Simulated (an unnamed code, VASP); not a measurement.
## SrSe2O5 (P-1) in two plane-wave programs

One calculation is typed for both programs; each brings its own data sets. How far apart do they land? The structure shown is the start of the unnamed-code relaxation below; VASP solves that cell, so the two are compared at the walk's first step.

Calculated with the unnamed code; plane waves, with VASP 6.6.1 beside it; r2SCAN.

## Step 1: Starting point

The cell holds 32 atoms: 4 Sr, 8 Se and 20 O. Cell: a = 6.928 Å, b = 6.980 Å, c = 10.900 Å, α = 85.1°, β = 81.4°, γ = 79.6°.

## Step 2: unnamed code: relaxation, r2SCAN

The unnamed code runs on its PAW soft_1 files.

The two programs are compared at the cell with which this relaxation starts, whose forces are those of its first step.

input.yaml reads:

```yaml
crystal:
  lattice:
    - [6.9280769, 0.0, 0.0]
    - [1.2567558, 6.8654431, 0.0]
    - [1.6341996, 0.6507111, 10.7569921]
  atoms:
    - { symbol: Sr, position: [0.19491666, 0.35913945, 0.89220559] }
    - { symbol: Sr, position: [0.80508334, 0.64086055, 0.10779441] }
    - { symbol: Sr, position: [0.68454462, 0.6089346, 0.75716575] }
    - { symbol: Sr, position: [0.31545538, 0.3910654, 0.24283425] }
    - { symbol: Se, position: [0.58437668, 0.16620179, 0.61969946] }
    - { symbol: Se, position: [0.41562332, 0.83379821, 0.38030054] }
    - { symbol: Se, position: [0.12646997, 0.26907384, 0.56663964] }
    - { symbol: Se, position: [0.87353003, 0.73092616, 0.43336036] }
    - { symbol: Se, position: [0.11796476, 0.83787349, 0.7855516] }
    - { symbol: Se, position: [0.88203524, 0.16212651, 0.2144484] }
    - { symbol: Se, position: [0.30074192, 0.84052441, 0.04176382] }
    - { symbol: Se, position: [0.69925808, 0.15947559, 0.95823618] }
    - { symbol: O, position: [0.70190283, 0.94781101, 0.66248494] }
    - { symbol: O, position: [0.29809717, 0.05218899, 0.33751506] }
    - { symbol: O, position: [0.53968399, 0.28906642, 0.75117786] }
    - { symbol: O, position: [0.46031601, 0.71093358, 0.24882214] }
    - { symbol: O, position: [0.03105329, 0.37030839, 0.70122461] }
    - { symbol: O, position: [0.96894671, 0.62969161, 0.29877539] }
    - { symbol: O, position: [0.24110286, 0.43324495, 0.47954449] }
    - { symbol: O, position: [0.75889714, 0.56675505, 0.52045551] }
    - { symbol: O, position: [0.33903848, 0.09800929, 0.62262414] }
    - { symbol: O, position: [0.66096152, 0.90199071, 0.37737586] }
    - { symbol: O, position: [0.31578893, 0.66369092, 0.76508735] }
    - { symbol: O, position: [0.68421107, 0.33630908, 0.23491265] }
    - { symbol: O, position: [0.81612097, 0.02589253, 0.09516215] }
    - { symbol: O, position: [0.18387903, 0.97410747, 0.90483785] }
    - { symbol: O, position: [0.46748862, 0.22306478, 0.02749527] }
    - { symbol: O, position: [0.53251138, 0.77693522, 0.97250473] }
    - { symbol: O, position: [0.79304252, 0.36766157, 0.94611592] }
    - { symbol: O, position: [0.20695748, 0.63233843, 0.05388408] }
    - { symbol: O, position: [0.05049088, 0.28617356, 0.13085407] }
    - { symbol: O, position: [0.94950912, 0.71382644, 0.86914593] }
basis:
  ecutwfc: 500
  xc_grid: 2
hamiltonian:
  xc: r2scan
  pseudopotentials: { kind: paw, paw: { folder: soft_1 } }
kpoints:
  mp_grid: { grid: [4, 4, 3] }
scf:
  occupations: { method: fermi_dirac, width: 0.01 }
  max_iter: 150
output:
  forces: true
  stress: true
relax:
  f_tol: 0.01
  max_steps: 60
  cell: {}
checkpoint:
  write: "../r2scan.run"
  compress: false
  write_wavefunctions: false
  write_every: 100000
```

On the command line:

```sh
> dft run input.yaml --threads 4 --pin off --max-ram 6594MiB --backend cpu --events-out ev --progress --plain --runs-dir out
```

Numbers of over 12 decimals in the logs are rounded to 6 here.

The program printed:

```text
Engine: dft, aarch64-unknown-linux-gnu
Pseudopotentials: kind: paw
Pseudopotential: Sr, paw, valence charge 10, recommended cutoff 500 eV (meta_gga), soft_1/Sr.paw
Pseudopotential: Se, paw, valence charge 16, recommended cutoff 500 eV (meta_gga), soft_1/Se.paw
Pseudopotential: O, paw, valence charge 6, recommended cutoff 500 eV (meta_gga), soft_1/O.paw
Functional definition: r2SCAN
  parameter k0 = 0.174
  parameter k1 = 0.065
  parameter a1 = 4.9479
  exchange = r2scan_x(k0 = k0, k1 = k1, a1 = a1)
  correlation = r2scan_c
Crystal: 32 atoms, lattice volume = 511.649 Å³
Basis set: ecut = 500 eV, 13025 PW (Γ), exchange–correlation on 108×108×160 points (8 copies of the dense FFT grid, shifted against one another)
Bands: 176, of which v1, the nominal top of the filled ones, is band 144 counted from 1 (143 counted from 0)
Symmetry: 2 space group operations
Space group: P-1 (ITA 2), of the structure as read, at distance tolerance 8.0e-5 Å
k-points: 26 of 48
Non-local potential: Sr, projectors of the file, l = 0: 3, l = 1: 2, l = 2: 2
Non-local potential: Se, projectors of the file, l = 0: 2, l = 1: 2, l = 2: 3, l = 3: 1
Non-local potential: O, projectors of the file, l = 0: 2, l = 1: 2, l = 2: 1
PAW form: soft (Blöchl's): semilocal exchange-correlation on the pseudo side does not see the compensation charge
PAW frozen core: Sr, regenerated for the run's functional (the file was generated under x = pbe(κ = 0.804, μ = 0.219515), c = pbe(β = 0.066725))
PAW frozen core: Se, regenerated for the run's functional (the file was generated under x = pbe(κ = 0.804, μ = 0.219515), c = pbe(β = 0.066725))
PAW frozen core: O, regenerated for the run's functional (the file was generated under x = pbe(κ = 0.804, μ = 0.219515), c = pbe(β = 0.066725))
PAW one-centre angular grid: Sr, 302 points (default); XC on 160 Gauss nodes
PAW one-centre angular grid: Se, 590 points (default); XC on 160 Gauss nodes
PAW one-centre angular grid: O, 302 points (default); XC on 160 Gauss nodes
Initial density: superposition of atomic densities (chi_scale 0.1, normalization cell, long waves kept (reshape's long-wave potential 0.61 eV rms))
Initial wavefunctions: pseudopotential atomic-orbital guess
Functional: x = r2scan, c = r2scan; τ floored in thin density (d = 2e-4 eV/Å³)
SCF iter   1: F=—  HF=-69439.787283 eV  |F-HF|=—  |Δ(HF+E_count)|=         —  Δρ=8.73e-2  dr2=8.43e1  dr2_τ=3.78e0  ethr=3.10e-3  ⟨swp⟩=8.5  Hψ=22816  notcnv=0  defer=214
preconditioner: auto → Resta (q_TF=auto, 2.479 Å⁻¹)  ε∞=3.4  [insulator: Δε(μ)=2.718 eV  Ē_g=14.914 eV  σ=0.010 eV  W_gap=1.00  n_scr=138 (ndim 8)  ℏωp=23.2 eV  f_vac=0.067  D(μ)=0.00/eV (n_scr^D=0)  ε∞_Penn≈3.4]
SCF iter   2: F=—  HF=-69420.005698 eV  |F-HF|=—  |Δ(HF+E_count)|=    1.98e1  Δρ=4.29e-2  dr2=1.39e1  dr2_τ=8.95e-1  ethr=3.10e-3  ⟨swp⟩=3.0  Hψ=8148  notcnv=0  defer=697
SCF iter   3: F=—  HF=-69416.560596 eV  |F-HF|=—  |Δ(HF+E_count)|=    3.45e0  Δρ=1.76e-2  dr2=2.58e0  dr2_τ=2.23e-1  ethr=3.10e-3  ⟨swp⟩=3.0  Hψ=7293  notcnv=0  defer=454
automatic band count: iteration 3 solves 166 bands in place of 176: the levels show a gap, and the empty bands left out lie too high to hold charge; the band table lists the bands solved (type scf.n_extra_bands for more)
SCF iter   4: F=—  HF=-69416.108900 eV  |F-HF|=—  |Δ(HF+E_count)|=   4.52e-1  Δρ=7.87e-3  dr2=3.13e-1  dr2_τ=2.45e-2  ethr=8.95e-4  ⟨swp⟩=3.7  Hψ=6400  notcnv=0  defer=452
SCF iter   5: F=—  HF=-69416.099985 eV  |F-HF|=—  |Δ(HF+E_count)|=   8.91e-3  Δρ=4.35e-3  dr2=8.73e-2  dr2_τ=1.04e-2  ethr=1.09e-4  ⟨swp⟩=3.2  Hψ=7741  notcnv=0  defer=454
SCF iter   6: F=—  HF=-69416.094238 eV  |F-HF|=—  |Δ(HF+E_count)|=   5.75e-3  Δρ=9.59e-4  dr2=4.86e-3  dr2_τ=3.68e-4  ethr=3.03e-5  ⟨swp⟩=3.0  Hψ=6551  notcnv=0  defer=454
SCF iter   7: F=—  HF=-69416.095368 eV  |F-HF|=—  |Δ(HF+E_count)|=   1.13e-3  Δρ=5.63e-4  dr2=1.59e-3  dr2_τ=1.43e-4  ethr=1.69e-6  ⟨swp⟩=2.0  Hψ=7725  notcnv=0  defer=454
SCF iter   8: F=—  HF=-69416.095298 eV  |F-HF|=—  |Δ(HF+E_count)|=   6.99e-5  Δρ=2.00e-4  dr2=2.23e-4  dr2_τ=1.76e-5  ethr=5.52e-7  ⟨swp⟩=2.0  Hψ=6372  notcnv=0  defer=454
SCF iter   9: F=—  HF=-69416.095302 eV  |F-HF|=—  |Δ(HF+E_count)|=   4.00e-6  Δρ=6.34e-5  dr2=2.20e-5  dr2_τ=1.77e-6  ethr=7.75e-8  ⟨swp⟩=2.0  Hψ=6306  notcnv=0  defer=454
SCF iter  10: F=—  HF=-69416.094456 eV  |F-HF|=—  |Δ(HF+E_count)|=   8.46e-4  Δρ=2.26e-5  dr2=2.94e-6  dr2_τ=2.07e-7  ethr=7.63e-9  ⟨swp⟩=2.0  Hψ=7718  notcnv=0  defer=454
SCF iter  11: F=—  HF=-69416.094458 eV  |F-HF|=—  |Δ(HF+E_count)|=   1.74e-6  Δρ=1.21e-5  dr2=7.76e-7  dr2_τ=6.83e-8  ethr=1.02e-9  ⟨swp⟩=2.0  Hψ=7606  notcnv=0  defer=454
SCF iter  12: F=-69416.094458 eV  HF=-69416.094458 eV  |F-HF|=8.38e-9  |Δ(HF+E_count)|=   2.33e-7  Δρ=3.93e-6  dr2=8.41e-8  dr2_τ=6.14e-9  ethr=3.47e-11  ⟨swp⟩=3.1  Hψ=17948  notcnv=0
[...]
SCF 4 converged in 6 iterations: F = -69416.114483 eV  dr2 = 1.28e-7
relax step   4: F+E_penalty+E_count = -69416.11448327 eV  Δ(F+E_penalty+E_count) = -1.106e-3 eV  max|allowed force component| = 8.364e-3 eV/Å  Δτ_max = 0.0043 Å  P = -0.002 GPa  Ω = 513.500 Å³  energy of the carried Pulay correction = -8.253e-4 eV  (6 SCF iters, dr2 threshold 2.00e-7 eV, accepted)
[...]
relax step   5: F+E_penalty+E_count = -69416.11529621 eV  Δ(F+E_penalty+E_count) = -8.129e-4 eV  max|allowed force component| = 8.277e-3 eV/Å  Δτ_max = 0.0000 Å  P = -0.002 GPa  Ω = 513.500 Å³  stress off target by 1.72e-2 GPa  SCF on the basis re-selected at this cell (its energy is not comparable with the rows above)  (6 SCF iters)
basis re-selected at this cell: Δ(F+E_penalty+E_count) = -8.129e-4 eV, ΔP = +0.000 GPa vs the last step (what re-selecting the basis moved, of the pressure what is left beyond the Pulay correction that the steps carried, after the strain that the cell walked since its last selection, with what the two solves' SCF thresholds leave and, on support functions, any second-order correction that the steps lacked; it is no m [...]
SCF converged after 6 iterations
Free energy (F): -69416.115296 eV
Harris-Foulkes:  -69416.115296 eV  (|F-HF|=2.18e-10)
Internal energy: -69416.115296 eV  (E = F + TS)
E sigma→0 (E₀):  -69416.115296 eV
Fermi energy:    6.634062 eV
--- Per-component energies (eV) ---
  E_band       = -4524.226689
  E_kinetic    = 5206.753155
  E_local      = -36235.446406  (includes V_loc(G=0)·N_el)
  E_nonlocal   = -846.930491
  E_hartree    = 16659.847995
  E_xc         = -2723.878718
  E_vxc        = -3513.900590  (∫ρ·V_xc dr)
  E_paw        = -31275.940548  (= ΣΔE_a)
  E_vpaw       = -2670.549830  (= ΣTr[D̂ρ^β])
  E_aug_tail   = 0.005067  (compensation charges beyond the density's cutoff)
  E_vtau       = 216.147009  (kinetic-family band-sum trace: ∫τ·v_τ [+ j·A + Jᵃ·Aᵃ] dr)
  E_ewald      = -20185.184302
  E_core_change = -15.341048  (= ΣΔE_core)
  E_smearing   = -0.000000  (= −TS)
  E_closure    = -0.000000  (closes the sum)
  Σ components = -69416.115296   (vs F -69416.115296, Δ=0.00e0)
--- Forces (eV/Å), atoms counted from 1 ---
  atom   1  Sr    -0.00469548    -0.00827750     0.00181418
  atom   2  Sr     0.00469548     0.00827750    -0.00181418
  atom   3  Sr     0.00262948    -0.00379942    -0.00399887
  atom   4  Sr    -0.00262948     0.00379942     0.00399887
  atom   5  Se     0.00562070     0.00126821     0.00330349
  atom   6  Se    -0.00562070    -0.00126821    -0.00330349
  atom   7  Se     0.00199801    -0.00368511     0.00076098
  atom   8  Se    -0.00199801     0.00368511    -0.00076098
  atom   9  Se    -0.00081282    -0.00138848     0.00273760
  atom  10  Se     0.00081282     0.00138848    -0.00273760
  atom  11  Se    -0.00731176    -0.00654666    -0.00161476
  atom  12  Se     0.00731176     0.00654666     0.00161476
  atom  13  O     -0.00473160    -0.00101179     0.00157991
  atom  14  O      0.00473160     0.00101179    -0.00157991
  atom  15  O     -0.00314311     0.00233310    -0.00322011
  atom  16  O      0.00314311    -0.00233310     0.00322011
  atom  17  O     -0.00172652     0.00274062     0.00022174
  atom  18  O      0.00172652    -0.00274062    -0.00022174
  atom  19  O     -0.00147811     0.00062065    -0.00140459
  atom  20  O      0.00147811    -0.00062065     0.00140459
  atom  21  O     -0.00025556     0.00394787    -0.00231768
  atom  22  O      0.00025556    -0.00394787     0.00231768
  atom  23  O      0.00493000     0.00236331    -0.00082360
  atom  24  O     -0.00493000    -0.00236331     0.00082360
  atom  25  O      0.00063385    -0.00586073     0.00709925
  atom  26  O     -0.00063385     0.00586073    -0.00709925
  atom  27  O     -0.00301244     0.00041075    -0.00655831
  atom  28  O      0.00301244    -0.00041075     0.00655831
  atom  29  O      0.00017199    -0.00128904    -0.00104332
  atom  30  O     -0.00017199     0.00128904     0.00104332
  atom  31  O      0.00242026    -0.00063581    -0.00253312
  atom  32  O     -0.00242026     0.00063581     0.00253312
  max |Σ_I F_I| component: 0.00e0 eV/Å
--- Stress (GPa, compression-positive) ---
       -0.001023      -0.013606      -0.005178
       -0.013605      -0.001025      -0.002860
       -0.005178      -0.002860      -0.004467
  P = ⅓ Tr σ = -0.0022 GPa (-0.022 kbar)
--- Relaxed structure (4 steps of the walk, 4 accepted, 1 SCFs on fresh bases) ---
  F+E_penalty+E_count = -69416.11529621 eV   max|allowed force component| = 8.277e-3 eV/Å   (the final SCF, on the basis selected at the relaxed cell)
  cell:  # Å, volume = 513.5003 Å³
    - [6.932246, 0.000454388, -0.00277565]
    - [1.257962, 6.877666, -0.00720699]
    - [1.630916, 0.641466, 10.769097]
  atoms:
    - { symbol: Sr, position: [0.194464, 0.358165, 0.892081] }
    - { symbol: Sr, position: [0.805536, 0.641835, 0.107919] }
    - { symbol: Sr, position: [0.683728, 0.608395, 0.756696] }
    - { symbol: Sr, position: [0.316272, 0.391605, 0.243304] }
    - { symbol: Se, position: [0.582798, 0.164596, 0.621139] }
    - { symbol: Se, position: [0.417202, 0.835404, 0.378861] }
    - { symbol: Se, position: [0.126063, 0.269276, 0.567070] }
    - { symbol: Se, position: [0.873937, 0.730724, 0.432930] }
    - { symbol: Se, position: [0.117754, 0.834700, 0.786071] }
    - { symbol: Se, position: [0.882246, 0.165300, 0.213929] }
    - { symbol: Se, position: [0.301322, 0.839151, 0.040978] }
    - { symbol: Se, position: [0.698678, 0.160849, 0.959022] }
    - { symbol: O, position: [0.698161, 0.947525, 0.664321] }
    - { symbol: O, position: [0.301839, 0.052475, 0.335679] }
    - { symbol: O, position: [0.538347, 0.288789, 0.751183] }
    - { symbol: O, position: [0.461653, 0.711211, 0.248817] }
    - { symbol: O, position: [0.030716, 0.370498, 0.700821] }
    - { symbol: O, position: [0.969284, 0.629502, 0.299179] }
    - { symbol: O, position: [0.240455, 0.431298, 0.480079] }
    - { symbol: O, position: [0.759545, 0.568702, 0.519921] }
    - { symbol: O, position: [0.337493, 0.097853, 0.623257] }
    - { symbol: O, position: [0.662507, 0.902147, 0.376743] }
    - { symbol: O, position: [0.314669, 0.661652, 0.766028] }
    - { symbol: O, position: [0.685331, 0.338348, 0.233972] }
    - { symbol: O, position: [0.816439, 0.028077, 0.095475] }
    - { symbol: O, position: [0.183561, 0.971923, 0.904525] }
    - { symbol: O, position: [0.468083, 0.224657, 0.027497] }
    - { symbol: O, position: [0.531917, 0.775343, 0.972503] }
    - { symbol: O, position: [0.792802, 0.367261, 0.945852] }
    - { symbol: O, position: [0.207198, 0.632739, 0.054148] }
    - { symbol: O, position: [0.050401, 0.287863, 0.130908] }
    - { symbol: O, position: [0.949599, 0.712137, 0.869092] }
```

Elapsed: 6.8 min, on 4 threads of Arm Neoverse V1, shared host; peak memory 3.9 GiB.

In the SCF lines HF is the Harris–Foulkes energy and dr2 the Hartree energy of the density residual, in eV; the loop may stop once dr2 is under the threshold and the program's other checks hold. Hψ counts applications of the Hamiltonian.

(Continued in part 2 of 2.)

[Lines on the potential files, build, host, timing and source positions are cut from VASP's logs without a mark.]

[Logs are printed without paths, hosts, clocks, repeated set-up lines and the standing remarks that a program may print on its own settings, such as how far it seeks lower states.]

[Hosts, paths, dates, database ids (printed as entryN), source tags and the programs' standing remarks are cut or masked in the printed files.]

[VASP runs that did not converge can be left out without a line of their own.]
